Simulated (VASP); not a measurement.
# PIr2 (Fm-3m) in VASP: further runs

PIr2 is run at these levels: PBEsol; tasks: single point, relaxation of cell and atoms.

Program: VASP 6.6.1. These are calculated values, not measurements. Logs are shortened: lines on timing, memory, paths and dates and some standing lists are left out, and cuts for length are marked.

## Step 1: The cell of the first run

Symmetry: Fm-3m, No. 225, cubic system. Conventional cell: a = 5.533 Å, b = 5.533 Å, c = 5.533 Å, α = 90.00°, β = 90.00°, γ = 90.00°. P (site symmetry m-3m) has 8 Ir at 2.40 Å within 3.2 Å. Ir (site symmetry -43m) has 4 P at 2.40 Å and 6 Ir at 2.77 Å within 3.2 Å.

## Step 2: Single point, PBEsol

Input file INCAR:

```
SYSTEM = PIr2
ALGO = Normal ; EDIFF = 1E-6
ENCUT = 520 ; GGA = PS
ISIF = 2 ; ISMEAR = 0
LASPH = .TRUE. ; LCHARG = .TRUE.
LELF = .TRUE. ; LREAL = .FALSE.
LVHAR = .TRUE. ; LWAVE = .FALSE.
NBANDS = 18 ; NELM = 100
PREC = Accurate ; SIGMA = 0.1
```

Input file KPOINTS:

```
k-points
0
G
  14 14 14
  0 0 0
```

Input file POSCAR:

```
PIr2
1.0
    0.0000000000      2.7662527960      2.7662527960
    2.7662527960      0.0000000000      2.7662527960
    2.7662527960      2.7662527960      0.0000000000
P Ir
1 2
Direct
    0.0000000000      0.0000000000      0.0000000000
    0.2500000000      0.2500000000      0.2500000000
    0.7500000000      0.7500000000      0.7500000000
```

Potentials or basis: VASP PAW PBE potentials, release 64 (P, Ir).

The run is started by

```sh
$ cat potpaw_PBE.64/P/POTCAR potpaw_PBE.64/Ir/POTCAR > POTCAR
$ mpirun -np 1 vasp_std > vasp.out
```

OUTCAR:

```text
SYSTEM = PIr2
   EDIFF = 1E-6
   ENCUT = 520
   GGA = PS
   ISIF = 2
   ISMEAR = 0
   LASPH = .TRUE.
   LREAL = .FALSE.
   NELM = 100
   PREC = Accurate

 ion  position               nearest neighbor table
   1  0.000  0.000  0.000-   3 2.40   3 2.40   3 2.40   2 2.40   3 2.40   2 2.40   2 2.40   2 2.40

   2  0.250  0.250  0.250-   1 2.40   1 2.40   1 2.40   1 2.40   3 2.77   3 2.77   3 2.77   3 2.77
                             3 2.77   3 2.77
   3  0.750  0.750  0.750-   1 2.40   1 2.40   1 2.40   1 2.40   2 2.77   2 2.77   2 2.77   2 2.77
                             2 2.77   2 2.77

  LATTYP: Found a face centered cubic cell.
 ALAT       =     5.5325055920

  Lattice vectors:

 A1 = (   0.0000000000,   2.7662527960,   2.7662527960)
 A2 = (   2.7662527960,   0.0000000000,   2.7662527960)
 A3 = (   2.7662527960,   2.7662527960,   0.0000000000)

Analysis of symmetry for initial positions (statically):
=====================================================================
 Subroutine PRICEL returns:
 Original cell was already a primitive cell.

 Routine SETGRP: Setting up the symmetry group for a
 face centered cubic supercell.

 Subroutine GETGRP returns: Found 48 space group operations
 (whereof 48 operations were pure point group operations)
 out of a pool of 48 trial point group operations.

The static configuration has the point symmetry O_h .

Analysis of symmetry for dynamics (positions and initial velocities):
=====================================================================
 Subroutine PRICEL returns:
 Original cell was already a primitive cell.

 Routine SETGRP: Setting up the symmetry group for a
 face centered cubic supercell.

 Subroutine GETGRP returns: Found 48 space group operations
 (whereof 48 operations were pure point group operations)
 out of a pool of 48 trial point group operations.

The dynamic configuration has the point symmetry O_h .

 Subroutine INISYM returns: Found 48 space group operations
 (whereof 48 operations are pure point group operations),
 and found     1 'primitive' translations

----------------------------------------------------------------------------------------

                                     Primitive cell

  volume of cell :      42.3356

  direct lattice vectors                    reciprocal lattice vectors
     0.000000000  2.766252796  2.766252796    -0.180749930  0.180749930  0.180749930
     2.766252796  0.000000000  2.766252796     0.180749930 -0.180749930  0.180749930
     2.766252796  2.766252796  0.000000000     0.180749930  0.180749930 -0.180749930

  length of vectors
     3.912072221  3.912072221  3.912072221     0.313068063  0.313068063  0.313068063

  position of ions in fractional coordinates (direct lattice)
     0.000000000  0.000000000  0.000000000
     0.250000000  0.250000000  0.250000000
     0.750000000  0.750000000  0.750000000

  ion indices of the primitive-cell ions
   primitive index   ion index
                 1           1
                 2           2
                 3           3

----------------------------------------------------------------------------------------

 KPOINTS: k-points

Automatic generation of k-mesh.
 Grid dimensions read from file:
 generate k-points for:   14   14   14

 Generating k-lattice:

  Cartesian coordinates                     Fractional coordinates (reciprocal lattice)
    -0.012910709  0.012910709  0.012910709     0.071428571  0.000000000  0.000000000
     0.012910709 -0.012910709  0.012910709     0.000000000  0.071428571  0.000000000
     0.012910709  0.012910709 -0.012910709     0.000000000  0.000000000  0.071428571

  Length of vectors
     0.022362004  0.022362004  0.022362004

  Shift w.r.t. Gamma in fractional coordinates (k-lattice)
     0.000000000  0.000000000  0.000000000

 Subroutine IBZKPT returns following result:
 ===========================================

 Found    104 irreducible k-points:

 Following reciprocal coordinates:
            Coordinates               Weight
  0.000000  0.000000  0.000000      1.000000
  0.071429  0.000000  0.000000      8.000000
  0.142857  0.000000  0.000000      8.000000
  0.214286  0.000000  0.000000      8.000000
  0.285714  0.000000  0.000000      8.000000
  0.357143  0.000000  0.000000      8.000000
[... 16 lines left out ...]
  0.214286  0.142857  0.000000     24.000000
  0.285714  0.142857  0.000000     24.000000
 [... further k-points ...]
   k-points           NKPTS =    104   k-points in BZ     NKDIM =    104   number of bands    NBANDS=     18
   number of dos      NEDOS =    301   number of ions     NIONS =      3
   total plane-waves  NPLWV =  27000
   dimension x,y,z NGX =    30 NGY =   30 NGZ =   30
   dimension x,y,z NGXF=    60 NGYF=   60 NGZF=   60
   ions per type =               1   2
   NGX,Y,Z   is equivalent  to a cutoff of  12.75, 12.75, 12.75 a.u.
   NGXF,Y,Z  is equivalent  to a cutoff of  25.50, 25.50, 25.50 a.u.
 SYSTEM =  PIr2
   PREC   = accura    normal or accurate (medium, high low for compatibility)
   ISTART =      0    job   : 0-new  1-cont  2-samecut
   ICHARG =      2    charge: 1-file 2-atom 10-const
   ISPIN  =      1    spin polarized calculation?
   LNONCOLLINEAR =      F non collinear calculations
   LSORBIT =      F    spin-orbit coupling
   LASPH  =      T    aspherical Exc in radial PAW
   ENCUT  =  520.0 eV  38.22 Ry    6.18 a.u.   7.27  7.27  7.27*2*pi/ulx,y,z
   NELM   =    100;   NELMIN=  2; NELMDL= -5     # of ELM steps
   EDIFF  = 0.1E-05   stopping-criterion for ELM
   LREAL  =      F    real-space projection
   EDIFFG = 0.1E-04   stopping-criterion for IOM
   NSW    =      0    number of steps for IOM
   IBRION =     -1    ionic relax: 0-MD 1-quasi-New 2-CG
   NFREE  =      0    steps in history (QN), initial steepest desc. (CG)
   ISIF   =      2    stress and relaxation
   ISYM   =      2    0-nonsym 1-usesym 2-fastsym
   POTIM  = 0.5000    time-step for ionic-motion
   TEBEG  =    0.0;   TEEND  =   0.0 temperature during run
   PSTRESS=    0.0 pullay stress
   NELECT =      23.0000    total number of electrons
   NUPDOWN=      -1.0000    fix difference up-down
   EMIN   =  10.00;   EMAX   =-10.00  energy-range for DOS
   EFERMI =   0.00;   METHOD = LEGACY
   ISMEAR =     0;   SIGMA  =   0.10  broadening in eV -4-tet -1-fermi 0-gaus
   EFERMI_NEDOS =   21; number of points for ismear=-14 and -15
   IALGO  =     38    algorithm
   IMIX   =      4    mixing-type and parameters
     AMIX     =   0.40;   BMIX     =  1.00
     AMIX_MAG =   1.60;   BMIX_MAG =  1.00
  volume/ion in A,a.u.               =      14.11        95.23
  Fermi-wavevector in a.u.,A,eV,Ry     =   1.335823  2.524339 24.278549  1.784423
  Thomas-Fermi vector in A             =   2.464497
   LORBIT       =      0    0 simple, 1 ext, 2 COOP (PROOUT), +10 PAW based schemes
   GGA     = PS    functional components
   LHFCALC =     F    Hartree Fock is set to
   AEXX    =    0.0000 exact exchange contribution
   IVDW    =     0    specifies the selected vdW correction
   LEPSILON=     F    determine dielectric tensor
   LRPA    =     F    only Hartree local field effects (RPA)
 non-spin polarized calculation
 Gauss-broadening in eV      SIGMA  =   0.10
  energy-cutoff  :      520.00
  volume of cell :       42.34
 maximum number of plane-waves:      1158
 NGX is ok and might be reduce to    30
   NGX = 15   NGY = 15   NGZ = 15

 number of electron      23.0000001 magnetization

 Free energy of the ion-electron system (eV)
  ---------------------------------------------------
  ext. energy  EPLUGINS =         0.00000000
  ---------------------------------------------------
  free energy    TOTEN  =       -26.71620537 eV

  energy without entropy =      -26.71287427  energy(sigma->0) =      -26.71453982

 E-fermi :   9.8430     XC(G=0): -13.0957

 val. band max:        9.8083569241   @ k =   0.3571   0.1429   0.0000
 cond. band min:       9.8579936141   @ k =   0.5000   0.3571   0.1429
 fundamental gap:      0.0496366900
 Fermi energy:         9.8429983452

 k-point     1 :       0.0000    0.0000    0.0000
  band No.  band energies     occupation
      1      -4.6832      2.00000
      2       2.2200      2.00000
      3       2.2200      2.00000
      4       2.2200      2.00000
      5       3.8650      2.00000
      6       3.8650      2.00000
[... 10 lines left out ...]
     17      14.8266      0.00000
     18      14.8266      0.00000

 k-point     2 :       0.0714    0.0000    0.0000
  band No.  band energies     occupation
      1      -4.6176      2.00000
      2       2.1903      2.00000
      3       2.2639      2.00000
      4       2.2639      2.00000
      5       3.9227      2.00000
      6       3.9227      2.00000
[... 10 lines left out ...]
     17      15.2268      0.00000
     18      15.2268      0.00000

 k-point     3 :       0.1429    0.0000    0.0000
  band No.  band energies     occupation
      1      -4.4278      2.00000
      2       2.1176      2.00000
      3       2.3921      2.00000
      4       2.3921      2.00000
      5       4.0951      2.00000
      6       4.0951      2.00000
[... 10 lines left out ...]
     17      15.9884      0.00000
     18      15.9884      0.00000

 k-point     4 :       0.2143    0.0000    0.0000
  band No.  band energies     occupation
      1      -4.1366      2.00000
      2       2.0387      2.00000
      3       2.5933      2.00000
      4       2.5933      2.00000
      5       4.3795      2.00000
      6       4.3795      2.00000
[... 375 lines left out ...]
      4       2.5917      2.00000
      5       4.0136      2.00000
      6       4.2770      2.00000
[... 10 lines left out ...]
     17      16.1356      0.00000
     18      16.1356      0.00000

 k-point    23 :       0.2143    0.1429    0.0000
  band No.  band energies     occupation
      1      -4.1343      2.00000
      2       1.7074      2.00000
      3       2.7804      2.00000
      4       2.8037      2.00000
      5       4.1432      2.00000
      6       4.5046      2.00000
[... 10 lines left out ...]
     17      16.7011      0.00000
     18      16.7148      0.00000

 k-point    24 :       0.2857    0.1429    0.0000
  band No.  band energies     occupation
      1      -3.8396      2.00000
      2       1.6507      2.00000
      3       2.9720      2.00000
      4       3.0567      2.00000
      5       4.3927      2.00000
      6       4.8071      2.00000
[... 10 lines left out ...]
     17      17.2851      0.00000
     18      17.2975      0.00000

 [... further k-points ...]

------------------------ aborting loop because EDIFF is reached ----------------------------------------

  FORCE on cell =-STRESS in cart. coord.  units (eV):
  Direction    XX          YY          ZZ          XY          YZ          ZX
  --------------------------------------------------------------------------------------
  -------------------------------------------------------------------------------------
  Total        0.3308525      0.3308525      0.3308525      0.0000000      0.0000000     -0.0000000
  in kB       12.5210126     12.5210126     12.5210126      0.0000000      0.0000000     -0.0000000
  external PRESSURE =      12.5210126 kB  Pullay stress =       0.0000000 kB

 VOLUME and BASIS-vectors are now :
 -----------------------------------------------------------------------------
  energy-cutoff  :      520.00
  volume of cell :       42.34
      direct lattice vectors                 reciprocal lattice vectors
     0.000000000  2.766252796  2.766252796    -0.180749930  0.180749930  0.180749930
     2.766252796  0.000000000  2.766252796     0.180749930 -0.180749930  0.180749930
     2.766252796  2.766252796  0.000000000     0.180749930  0.180749930 -0.180749930

 POSITION                                       TOTAL-FORCE (eV/Angst)
 -----------------------------------------------------------------------------------
      0.00000      0.00000      0.00000         0.000000      0.000000     -0.000000
      1.38313      1.38313      1.38313        -0.000000     -0.000000     -0.000000
      4.14938      4.14938      4.14938         0.000000      0.000000      0.000000
 -----------------------------------------------------------------------------------
    total drift:                               -0.000000      0.000000      0.000000

  FREE ENERGIE OF THE ION-ELECTRON SYSTEM (eV)
  ---------------------------------------------------
  free  energy   TOTEN  =       -26.7162053660 eV

  energy  without entropy=      -26.7128742658  energy(sigma->0) =      -26.71453982
```

Run time: 74 s. Hardware: 1 thread of Intel Xeon Platinum 8488C (Sapphire Rapids), shared host; peak memory 0.22 GiB.

Results:

- Free energy: -26.7162 eV
- Pressure: 1.3 GPa
- Band gap on the k mesh: zero (an odd number of electrons rules out a gap without spin polarisation)

Caveat: the PAW data sets were made with another functional, which shifts forces and pressure a little; spin-orbit coupling is left out, which moves the levels of the heavy elements.

## Step 3: Relaxation of cell and atoms, PBEsol

Input file INCAR:

```
PREC = Accurate ; ENCUT = 600
EDIFF = 1E-6 ; ISMEAR = 0
SIGMA = 0.1 ; LREAL = False
LASPH = True ; NELM = 100
ALGO = Normal ; ISIF = 3
LWAVE = False ; LCHARG = False
GGA = PS ; IBRION = 2
NSW = 100 ; EDIFFG = -0.002
```

Input file KPOINTS:

```
regular mesh
0
Gamma
  14 14 14
```

Input file POSCAR:

```
PIr2
1.0
    0.0000000000      2.7675000000      2.7675000000
    2.7675000000      0.0000000000      2.7675000000
    2.7675000000      2.7675000000      0.0000000000
P Ir
1 2
Direct
    0.0000000000      0.0000000000      0.0000000000
    0.2500000000      0.2500000000      0.2500000000
    0.7500000000      0.7500000000      0.7500000000
```

Potentials or basis: VASP PAW PBE potentials, release 64 (P, Ir).

The run is started by

```sh
$ cat potpaw_PBE.64/P/POTCAR potpaw_PBE.64/Ir/POTCAR > POTCAR
$ mpirun -np 1 vasp_std > vasp.out
```

Run time: 78 s. Hardware: 1 thread of Intel Xeon Platinum 8488C (Sapphire Rapids), shared host; peak memory 0.24 GiB.

Results (log left out):

```yaml
Free_energy: -26.7175 eV
Relaxed_volume: 14.17 Å³/atom
Relaxed_cell: a = 3.918 Å, b = 3.918 Å, c = 3.918 Å, α = 60.00°, β = 60.00°, γ = 60.00°
Space_group_after_relaxing_to_0.1_Å: Fm-3m (No. 225)
Energy_gained_by_relaxing: 0.1 meV/atom
Ionic_steps: 3
Pressure_after_relaxing: 0.0 GPa
Band_gap_on_the_k_mesh: zero (an odd number of electrons rules out a gap without spin polarisation)
```

Step by step:
```tsv
step	energy change (eV)	largest force (eV/Å)	pressure (GPa)	volume (Å³)
1	0.0000	0.0000	0.90	42.39
2	0.0026	0.0000	-2.58	42.88
3	-0.0003	0.0000	0.01	42.51
```

Final structure:
```yaml
crystal:
  lattice:
    - [0.00000, 2.77014, 2.77014]
    - [2.77014, 0.00000, 2.77014]
    - [2.77014, 2.77014, 0.00000]
  atoms:
    - { symbol: P, position: [0.00000, 0.00000, 0.00000] }
    - { symbol: Ir, position: [0.25000, 0.25000, 0.25000] }
    - { symbol: Ir, position: [0.75000, 0.75000, 0.75000] }
```

Levels at points of the mesh, in eV from the Fermi level:
```csv
k point,band 9,band 10,band 11,band 12,band 13,band 14,band 15
"(0.00, 0.00, 0.00)",-0.53,0.43,1.62,1.62,4.44,4.44,4.44
"(0.50, 0.00, 0.00)",-2.80,-2.61,-2.61,-2.50,3.77,4.41,4.41
"(0.50, 0.50, 0.00)",-2.43,-0.88,-0.88,-0.05,1.48,1.73,5.42
```

Caveat: the PAW data sets were made with another functional, which shifts forces and pressure a little; spin-orbit coupling is left out, which moves the levels of the heavy elements.

(Part 1 of 2 ends here.)
